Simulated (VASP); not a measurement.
RbS2 (a cell with a defect): single point with PBEsol

RbS2 (a cell with a defect):

```
S Rb
1.0
     3.77499    5.21304    0.00000
     3.77499   -5.21304    0.00000
     0.00000    0.00000   -7.80724
S Rb
6 3
Direct
  0.06552 0.37536 0.16028
  0.91118 0.64537 0.61320
  0.62535 0.93513 0.15991
  0.35484 0.08906 0.61313
  0.95207 0.04871 0.11228
  0.17829 0.82189 0.47165
  0.35328 0.64693 0.82513
  0.57546 0.42512 0.27774
  0.87299 0.12714 0.53243
```

```yaml
Program: VASP 6.6.1
Task: single point
Functional: PBEsol
Potentials_or_basis: VASP PAW PBE potentials, release 64 (S, Rb_sv)
Cutoff: 520 eV
k_mesh: 2 × 2 × 2
Occupations: gaussian, width 0.1 eV
Spin: no spin polarisation
```

```
Pressure               : -0.1 GPa
Largest force          : 0.090 eV/Å
Band gap on the k mesh : none (metal or under the smearing width)
```

Forces in eV/Å, atoms in the order of the input:
```
S   -0.073  0.048  0.019
S    0.068  0.014  0.036
S    0.072  0.047  0.018
S   -0.068  0.014  0.036
S    0.000 -0.087 -0.025
S    0.000 -0.032 -0.081
Rb   0.000  0.005  0.004
Rb   0.000 -0.007  0.004
Rb   0.000  0.000 -0.009
```

Stress tensor (GPa, compression positive):
```
-0.62  0.00  0.00
 0.00  0.23 -0.38
 0.00 -0.38 -0.05
```

Levels at points of the mesh, in eV from the Fermi level:
| k point | band 29 | band 30 | band 31 | band 32 | band 33 | band 34 |
| --- | --- | --- | --- | --- | --- | --- |
| (0.00, 0.00, 0.00) | -1.48 | -1.33 | -0.69 | 0.04 | 1.69 | 2.28 |
| (0.50, 0.00, 0.00) | -1.61 | -1.58 | -0.47 | 0.05 | 2.14 | 2.63 |
| (0.00, 0.50, 0.00) | -1.61 | -1.58 | -0.47 | 0.05 | 2.14 | 2.63 |
| (0.50, 0.50, 0.00) | -1.58 | -1.31 | -0.41 | -0.16 | 1.27 | 2.18 |
| (0.00, 0.00, 0.50) | -1.47 | -1.30 | -0.59 | -0.02 | 1.68 | 2.31 |
| (0.50, 0.00, 0.50) | -1.63 | -1.52 | -0.46 | 0.00 | 2.28 | 2.52 |
| (0.00, 0.50, 0.50) | -1.63 | -1.52 | -0.46 | 0.00 | 2.28 | 2.52 |
| (0.50, 0.50, 0.50) | -1.62 | -1.34 | -0.56 | -0.03 | 1.40 | 2.08 |

It took 120 s on 1 thread of Intel(R) Xeon(R) Platinum 8488C (Sapphire Rapids), with other jobs on the host, peak memory 0.39 GiB.

Caveat: the k mesh is coarse (spacing up to 0.51 Å⁻¹), so the values aren't converged; the PAW data sets were made with another functional, which shifts forces and pressure a little.
